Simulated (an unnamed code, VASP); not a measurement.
# CaSe: VASP beside the unnamed code

Aim: how closely do two programs agree when they are given the same cell, functional and k mesh? The cell comes out of the VASP series on this material, whose earlier steps may have relaxed, scaled or displaced it; both programs get it as it stands.

Program: the unnamed code. Level of theory: plane waves, with VASP 6.6.1 beside it; relaxation of cell and atoms at PBEsol. Results are calculated unless marked as measured.

## Step 1: The structure

Symmetry: Fm-3m, No. 225, cubic system. Conventional cell: a = 5.875 Å, b = 5.875 Å, c = 5.875 Å, α = 90.00°, β = 90.00°, γ = 90.00°. Nearest to Ca lie 6 Se at 2.94 Å. Nearest to Se lie 6 Ca at 2.94 Å. Farther neighbours and most contacts between anions are not listed.

## Step 2: unnamed code: relaxation of cell and atoms, PBEsol

The unnamed code runs on its default PAW (the set named soft_2) files.

The relaxed volume is the usual yardstick between codes: its relative difference is about their pressure difference at one cell divided by the bulk modulus.

Input file input.yaml:

```yaml
crystal:
  lattice:
    - [0.0, 2.9376756604, 2.9376756604]
    - [2.9376756604, 0.0, 2.9376756604]
    - [2.9376756604, 2.9376756604, 0.0]
  atoms:
    - { symbol: Ca, position: [0.0, 0.0, 0.0] }
    - { symbol: Se, position: [0.5, 0.5, 0.5] }
hamiltonian:
  xc: pbesol
  pseudopotentials: { kind: paw }
kpoints:
  mp_grid: { grid: [10, 10, 10] }
scf:
  occupations: { method: gaussian, width: 0.05 }
relax:
  f_tol: 0.01
  max_steps: 60
  cell: { stress_tol: 0.05 }
output:
  forces: true
  stress: true
```

Command:

```console
dft run input.yaml --threads 4 --pin off --max-ram 9216MiB --backend cpu --events-out ev --progress --plain --runs-dir out
```

Numbers of over 12 decimals in the logs are rounded to 6 here.

What it wrote:

```text
Engine: dft, aarch64-unknown-linux-gnu
Pseudopotentials: kind: paw
Pseudopotential: Ca, paw, valence charge 10, recommended cutoff 420 eV (normal), Ca.paw
Pseudopotential: Se, paw, valence charge 16, recommended cutoff 420 eV (normal), Se.paw
Functional definition: PBEsol
  exchange = pbesol_x
  correlation = pbesol_c
Crystal: 2 atoms, lattice volume = 50.704 Å³
Basis set: ecut = 420 eV, 965 PW (Γ), exchange–correlation on 60×60×60 points (8 copies of the dense FFT grid, shifted against one another)
Bands: 17, of which v1, the nominal top of the filled ones, is band 13 counted from 1 (12 counted from 0)
Symmetry: 48 space group operations
Space group: Fm-3m (ITA 225), of the structure as read, at distance tolerance 3.7e-5 Å
k-points: 47 of 1000
Non-local potential: Ca, projectors of the file, l = 0: 3, l = 1: 2, l = 2: 2
Non-local potential: Se, projectors of the file, l = 0: 2, l = 1: 2, l = 2: 3, l = 3: 1
PAW form: soft (Blöchl's): semilocal exchange-correlation on the pseudo side does not see the compensation charge
PAW frozen core: Ca, regenerated for the run's functional, and the local potential with it (the file was generated under x = pbe(κ = 0.804, μ = 0.219515), c = pbe(β = 0.066725))
PAW frozen core: Se, regenerated for the run's functional, and the local potential with it (the file was generated under x = pbe(κ = 0.804, μ = 0.219515), c = pbe(β = 0.066725))
PAW one-centre angular grid: Ca, 110 points (default); XC on 64 Gauss nodes
PAW one-centre angular grid: Se, 590 points (default); XC on 64 Gauss nodes
Initial density: superposition of atomic densities (neutral atoms: chi_scale 0, normalization atom), corrected by the library's trained network
Initial wavefunctions: pseudopotential atomic-orbital guess
Functional: x = pbesol(κ = 0.804, μ = 0.123457), c = pbesol(β = 0.046)
SCF iter   1: F=—  HF=-7222.041810 eV  |F-HF|=—  |Δ(HF+E_count)|=         —  Δρ=2.81e-3  dr2=5.29e-3  ethr=1.77e-3  ⟨swp⟩=6.7  Hψ=4605  notcnv=0
preconditioner: auto → none  [insulator: Δε(μ)=1.849 eV  Ē_g=8.945 eV  σ=0.050 eV  W_gap=1.00  n_scr=14 (ndim 8)  ℏωp=14.7 eV  f_vac=0.000  D(μ)=0.00/eV (n_scr^D=0)  ε∞_Penn≈3.7]
SCF iter   2: F=—  HF=-7222.039904 eV  |F-HF|=—  |Δ(HF+E_count)|=   1.91e-3  Δρ=1.02e-3  dr2=3.46e-4  ethr=2.04e-5  ⟨swp⟩=2.5  Hψ=1779  notcnv=0
SCF iter   3: F=—  HF=-7222.039932 eV  |F-HF|=—  |Δ(HF+E_count)|=   2.78e-5  Δρ=3.61e-4  dr2=3.74e-5  ethr=1.33e-6  ⟨swp⟩=2.3  Hψ=1229  notcnv=0
SCF iter   4: F=—  HF=-7222.039943 eV  |F-HF|=—  |Δ(HF+E_count)|=   1.08e-5  Δρ=7.52e-5  dr2=1.97e-6  ethr=1.44e-7  ⟨swp⟩=2.0  Hψ=946  notcnv=0
SCF iter   5: F=—  HF=-7222.039943 eV  |F-HF|=—  |Δ(HF+E_count)|=   4.22e-8  Δρ=1.21e-5  dr2=1.31e-7  ethr=7.57e-9  ⟨swp⟩=2.3  Hψ=1395  notcnv=0
SCF iter   6: F=-7222.039943 eV  HF=-7222.039943 eV  |F-HF|=4.33e-10  |Δ(HF+E_count)|=   3.50e-8  Δρ=2.88e-6  dr2=2.65e-9  ethr=3.85e-10  ⟨swp⟩=4.0  Hψ=2331  notcnv=0
SCF 1 converged in 6 iterations: F = -7222.039943 eV  dr2 = 2.65e-9
  greatest PAW one-centre occupation: 1.000 electrons in one spin orbital (limit 2), on the Se atom at site 1 (counted from 0), in its partial waves of l = 2
relax step   1: F+E_penalty+E_count = -7222.03994264 eV  Δ(F+E_penalty+E_count) = +0.000e0 eV  max|allowed force component| = 1.019e-29 eV/Å  Δτ_max = 0.0000 Å  P = -0.185 GPa  Ω = 50.704 Å³  (6 SCF iters, dr2 threshold 1.00e-7 eV, accepted)
[...]
relax step   2: F+E_penalty+E_count = -7222.04004070 eV  Δ(F+E_penalty+E_count) = -9.806e-5 eV  max|allowed force component| = 2.925e-30 eV/Å  Δτ_max = 0.0000 Å  P = +0.076 GPa  Ω = 50.449 Å³  energy of the carried Pulay correction = +1.039e-5 eV  (4 SCF iters, dr2 threshold 8.56e-8 eV, accepted)
[...]
relax step   3: F+E_penalty+E_count = -7222.04005500 eV  Δ(F+E_penalty+E_count) = -1.430e-5 eV  max|allowed force component| = 8.546e-30 eV/Å  Δτ_max = 0.0000 Å  P = -0.000 GPa  Ω = 50.523 Å³  energy of the carried Pulay correction = +7.378e-6 eV  (4 SCF iters, dr2 threshold 1.44e-8 eV, accepted)
[...]
relax step   4: F+E_penalty+E_count = -7222.04004650 eV  Δ(F+E_penalty+E_count) = +8.499e-6 eV  max|allowed force component| = 6.147e-30 eV/Å  Δτ_max = 0.0000 Å  P = -0.000 GPa  Ω = 50.523 Å³  stress off target by 4.19e-4 GPa  SCF on the basis re-selected at this cell (its energy is not comparable with the rows above)  (4 SCF iters)
basis re-selected at this cell: Δ(F+E_penalty+E_count) = +8.499e-6 eV, ΔP = +0.000 GPa vs the last step (what re-selecting the basis moved, of the pressure what is left beyond the Pulay correction that the steps carried, after the strain that the cell walked since its last selection, with what the two solves' SCF thresholds leave and, on support functions, any second-order correction that the steps lacked; it is no m [...]
SCF converged after 4 iterations
Free energy (F): -7222.040047 eV
Harris-Foulkes:  -7222.040047 eV  (|F-HF|=0.00e0)
Internal energy: -7222.040047 eV  (E = F + TS)
E sigma→0 (E₀):  -7222.040047 eV
Fermi energy:    8.187656 eV
--- Per-component energies (eV) ---
  E_band       = -506.394152
  E_kinetic    = 398.676168
  E_local      = -3175.528265  (includes V_loc(G=0)·N_el)
  E_nonlocal   = -529.167219
  E_hartree    = 1457.973869
  E_xc         = -240.759252
  E_vxc        = -270.547891  (∫ρ·V_xc dr)
  E_paw        = -2703.987043  (= ΣΔE_a)
  E_vpaw       = 154.225865  (= ΣTr[D̂ρ^β])
  E_aug_tail   = -0.000613  (compensation charges beyond the density's cutoff)
  E_ewald      = -2430.374936
  E_core_change = 1.127245  (= ΣΔE_core)
  E_smearing   = -0.000000  (= −TS)
  E_closure    = -0.000000  (closes the sum)
  Σ components = -7222.040047   (vs F -7222.040047, Δ=0.00e0)
--- Forces (eV/Å), atoms counted from 1 ---
  atom   1  Ca    -0.00000000     0.00000000     0.00000000
  atom   2  Se     0.00000000    -0.00000000     0.00000000
  max |Σ_I F_I| component: 8.74e-30 eV/Å
--- Stress (GPa, compression-positive) ---
       -0.000419      -0.000000      -0.000000
       -0.000000      -0.000419      -0.000000
       -0.000000      -0.000000      -0.000419
  P = ⅓ Tr σ = -0.0004 GPa (-0.004 kbar)
--- Relaxed structure (3 steps of the walk, 3 accepted, 1 SCFs on fresh bases) ---
  F+E_penalty+E_count = -7222.04004650 eV   max|allowed force component| = 6.147e-30 eV/Å   (the final SCF, on the basis selected at the relaxed cell)
  cell:  # Å, volume = 50.5231 Å³
    - [0, 2.934179, 2.934179]
    - [2.934179, 0, 2.934179]
    - [2.934179, 2.934179, 0]
  atoms:
    - { symbol: Ca, position: [0, 0, 0] }
    - { symbol: Se, position: [0.5, 0.5, 0.5] }
```

Elapsed: 2.2 s, on 4 threads of Arm Neoverse V1, shared host; peak memory 0.36 GiB.

## Step 3: VASP: relaxation of cell and atoms, PBEsol

The same cell, functional, mesh and smearing now go to VASP, with its own data sets and cutoff.

Lines of VASP's logs that name or quote its potential files are left out.

Input file INCAR:

```
SYSTEM = CaSe
PREC = Accurate
ENCUT = 400
EDIFF = 1E-07
NELM = 100
ISMEAR = 0
SIGMA = 0.05
LREAL = .FALSE.
ALGO = Normal
GGA = PS
NBANDS = 14
LORBIT = 11
LWAVE = .FALSE.
LCHARG = .FALSE.
KPAR = 12
IBRION = 2
NSW = 50
ISIF = 3
EDIFFG = -0.003
```

Input file POSCAR:

```
CaSe
1.0
    0.0000000000      2.9376756604      2.9376756604
    2.9376756604      0.0000000000      2.9376756604
    2.9376756604      2.9376756604      0.0000000000
Ca Se
1 1
Direct
    0.0000000000      0.0000000000      0.0000000000
    0.5000000000      0.5000000000      0.5000000000
```

Input file KPOINTS:

```
Automatic mesh
0
Gamma
10 10 10
0 0 0
```

PAW data sets: Ca_sv and Se (PBE family, release 64).

Command:

```console
mpirun -np 12 vasp_std
```

What it wrote:

```text
[banner, memory and clock lines left out]
running   12 mpi-ranks, on    1 nodes
 distrk:  each k-point on    1 cores,   12 groups
 distr:  one band on    1 cores,    1 groups

 POSCAR found type information on POSCAR CaSe
 POSCAR found :  2 types and       2 ions
|                                                                             |
|           W    W    AA    RRRRR   N    N  II  N    N   GGGG   !!!           |
|           W    W   A  A   R    R  NN   N  II  NN   N  G    G  !!!           |
|           W    W  A    A  R    R  N N  N  II  N N  N  G       !!!           |
|           W WW W  AAAAAA  RRRRR   N  N N  II  N  N N  G  GGG   !            |
|           WW  WW  A    A  R   R   N   NN  II  N   NN  G    G                |
|           W    W  A    A  R    R  N    N  II  N    N   GGGG   !!!           |
|                                                                             |
|     For optimal performance we recommend to set                             |
|       NCORE = 2 up to number-of-cores-per-socket                            |
|     NCORE specifies how many cores store one orbital (NPAR=cpu/NCORE).      |
|     This setting can greatly improve the performance of VASP for DFT.       |
|     The default, NCORE=1 might be grossly inefficient on modern             |
|     multi-core architectures or massively parallel machines. Do your        |
|     Unfortunately you need to use the default for GW and RPA                |
|     calculations (for HF NCORE is supported but not extensively tested      |
|     yet).                                                                   |
|                                                                             |

|                                                                             |
|               ----> ADVICE to this user running VASP <----                  |
|                                                                             |
|     You enforced a specific xc type in the INCAR file but a different       |
|     [... a line on the potential file left out ...]
|     I HOPE YOU KNOW WHAT YOU ARE DOING!                                     |
|                                                                             |

 LDA part: xc-table for (Slater+PW92), standard interpolation
 POSCAR, INCAR and KPOINTS ok, starting setup
 FFT: planning ... GRIDC
 FFT: planning ... GRID_SOFT
 FFT: planning ... GRID
 WAVECAR not read
 entering main loop
       N       E                     dE             d eps       ncg     rms          rms(c)
DAV:   1     0.919475818180E+02    0.91948E+02   -0.65058E+03  1316   0.868E+02
DAV:   2    -0.637965327434E+01   -0.98327E+02   -0.94165E+02  1646   0.231E+02
DAV:   3    -0.100491627933E+02   -0.36695E+01   -0.36398E+01  1744   0.436E+01
DAV:   4    -0.102196560152E+02   -0.17049E+00   -0.17036E+00  1864   0.793E+00
DAV:   5    -0.102214880296E+02   -0.18320E-02   -0.18320E-02  1708   0.866E-01    0.429E+00
DAV:   6    -0.100884286037E+02    0.13306E+00   -0.19485E-01  1562   0.238E+00    0.253E+00
DAV:   7    -0.100720988687E+02    0.16330E-01   -0.88471E-02  1782   0.193E+00    0.716E-01
DAV:   8    -0.100726108260E+02   -0.51196E-03   -0.88614E-03  1532   0.761E-01    0.787E-02
DAV:   9    -0.100726991942E+02   -0.88368E-04   -0.54148E-04  1730   0.224E-01    0.514E-02
DAV:  10    -0.100727357673E+02   -0.36573E-04   -0.78955E-05  1646   0.575E-02    0.140E-02
DAV:  11    -0.100727379018E+02   -0.21345E-05   -0.29178E-05  1562   0.536E-02    0.571E-03
DAV:  12    -0.100727375455E+02    0.35636E-06   -0.13826E-06  1536   0.931E-03    0.366E-03
DAV:  13    -0.100727370793E+02    0.46617E-06   -0.55719E-07  1586   0.576E-03    0.121E-03
DAV:  14    -0.100727371338E+02   -0.54498E-07   -0.14047E-08   748   0.907E-04
   1 F= -.10072737E+02 E0= -.10072737E+02  d E =-.100727E+02
 curvature:   0.00 expect dE= 0.000E+00 dE for cont linesearch  0.000E+00
 trial: gam= 0.00000 g(F)=  0.258E-60 g(S)=  0.711E-08 ort = 0.000E+00 (trialstep = 0.100E+01)
 search vector abs. value=  0.721E-08
 reached required accuracy - stopping structural energy minimisation
```

OUTCAR, selected parts (step 3):

```text
ion  position               nearest neighbor table
   1  0.000  0.000  0.000-   2 2.94   2 2.94   2 2.94   2 2.94   2 2.94   2 2.94
   2  0.500  0.500  0.500-   1 2.94   1 2.94   1 2.94   1 2.94   1 2.94   1 2.94

  LATTYP: Found a face centered cubic cell.
 ALAT       =     5.8753513208

 Subroutine GETGRP returns: Found 48 space group operations
 (whereof 48 operations were pure point group operations)

The static configuration has the point symmetry O_h .

 Found     47 irreducible k-points:

   k-points           NKPTS =     47   k-points in BZ     NKDIM =     47   number of bands    NBANDS=     14

   dimension x,y,z NGX =    28 NGY =   28 NGZ =   28
   dimension x,y,z NGXF=    56 NGYF=   56 NGZF=   56

   ENCUT  =  400.0 eV  29.40 Ry    5.42 a.u.   6.77  6.77  6.77*2*pi/ulx,y,z

   NELECT =      16.0000    total number of electrons

 k-points in reciprocal lattice and weights: Automatic mesh
   0.00000000  0.00000000  0.00000000       0.001
   0.10000000  0.00000000  0.00000000       0.008
   0.20000000  0.00000000  0.00000000       0.008
   0.30000000  0.00000000  0.00000000       0.008
   0.40000000  0.00000000  0.00000000       0.008
   0.50000000  0.00000000  0.00000000       0.004
   0.10000000  0.10000000  0.00000000       0.006
   0.20000000  0.10000000  0.00000000       0.024
   0.30000000  0.10000000  0.00000000       0.024
[...]
-0.30000000  0.40000000  0.20000000       0.024
  -0.30000000  0.50000000  0.20000000       0.012

 average (electrostatic) potential at core
       1 -45.7871       2 -53.9800

 E-fermi :   2.7517

 k-point     1 :       0.0000    0.0000    0.0000
  band No.  band energies     occupation
    ...
      4     -18.0737      2.00000
      5      -9.4121      2.00000
      6       2.4849      2.00000
      7       2.4849      2.00000
      8       2.4849      2.00000
      9       5.7760      0.00000
     10       6.1231      0.00000
     11       6.1231      0.00000
     12       6.1231      0.00000
     13       6.7456      0.00000
    ...

 k-point     2 :       0.1000    0.0000    0.0000
  band No.  band energies     occupation
    ...
      4     -18.0745      2.00000
      5      -9.3475      2.00000
      6       1.9249      2.00000
      7       2.3136      2.00000
      8       2.3136      2.00000
      9       6.0144      0.00000
     10       6.2702      0.00000
     11       6.2702      0.00000
     12       6.5105      0.00000
     13       7.0224      0.00000
    ...

 k-point     3 :       0.2000    0.0000    0.0000
  band No.  band energies     occupation
    ...
      4     -18.0767      2.00000
      5      -9.1727      2.00000
      6       0.8955      2.00000
      7       1.9399      2.00000
      8       1.9399      2.00000
      9       6.0619      0.00000
     10       6.6388      0.00000
     11       6.6388      0.00000
     12       7.7018      0.00000
     13       7.7513      0.00000
    ...

  Total        0.0003134      0.0003134      0.0003134      0.0000000     -0.0000000      0.0000000
  in kB        0.0099040      0.0099040      0.0099040      0.0000000     -0.0000000      0.0000000
  external PRESSURE =       0.0099040 kB  Pullay stress =       0.0000000 kB

  energy-cutoff  :      400.00
  volume of cell :       50.70
      direct lattice vectors                 reciprocal lattice vectors
     0.000000000  2.937675660  2.937675660    -0.170202588  0.170202588  0.170202588
     2.937675660  0.000000000  2.937675660     0.170202588 -0.170202588  0.170202588
     2.937675660  2.937675660  0.000000000     0.170202588  0.170202588 -0.170202588

 POSITION                                       TOTAL-FORCE (eV/Angst)
 -----------------------------------------------------------------------------------
      0.00000      0.00000      0.00000        -0.000000     -0.000000     -0.000000
      2.93768      2.93768      2.93768         0.000000      0.000000      0.000000
 -----------------------------------------------------------------------------------
    total drift:                                0.000000      0.000000      0.000000

  FREE ENERGIE OF THE ION-ELECTRON SYSTEM (eV)
  ---------------------------------------------------
  free  energy   TOTEN  =       -10.0727371338 eV

  energy  without entropy=      -10.0727371338  energy(sigma->0) =      -10.07273713

 reached required accuracy - stopping structural energy minimisation

 total charge
# of ion       s       p       d       tot
------------------------------------------
    1        2.034   5.852   0.250   8.136
    2        1.433   2.485   0.006   3.924
--------------------------------------------------
tot          3.467   8.337   0.256  12.060

[... 3 further parts left out ...]
```

## Step 4: Differences

Known differences besides the PAW data sets themselves: both relaxations stop at a tolerance, which leaves soft axes loose, and VASP keeps its plane-wave basis; the data sets hold 26 valence electrons in the unnamed code (default PAW (the set named soft_2) files) and 16 in VASP; the cutoff is 420 eV in the unnamed code and 400 eV in VASP; the unnamed code makes its cores anew for this functional, VASP keeps those of its PBE data sets; VASP leaves aspherical gradient terms in its spheres out (LASPH is not set), the unnamed code keeps them; the unnamed code adds a Pulay correction to the stress that steers its cell, VASP none. Total energies have different zeros and are not compared.

The two programs side by side:

| quantity | unnamed code | VASP | difference |
| --- | --- | --- | --- |
| volume (Å³) | 50.52 | 50.70 | -0.36 % |
| edge a after relaxation, in the typed setting (Å) | 4.150 | 4.154 | -0.12 % |

The walks stopped with 0.00 GPa left in the unnamed code and 0.00 GPa in VASP; each walk ends within a tolerance, so the volume difference is uncertain by about these residues over the bulk modulus, most in soft cells.

## Step 5: Summary of results

```yaml
difference_in_volume_relaxation_of_cell_and_atoms_pbesol: -0.36 %
```

The difference in volume is -0.36 % (relaxation of cell and atoms, PBEsol), within the 1.2 % picked in this series as the mark of a large difference, as far as the stopping tolerances let one tell. Differences of this kind measure data sets and numerical settings, not the functional's error against experiment.

[Lines on the potential files, build, host, timing and source positions are cut from VASP's logs without a mark.]

[Logs are printed without paths, hosts, clocks, repeated set-up lines and the standing remarks that a program may print on its own settings, such as how far it seeks lower states.]

[Hosts, paths, dates, database ids (printed as entryN), source tags and the programs' standing remarks are cut or masked in the printed files.]
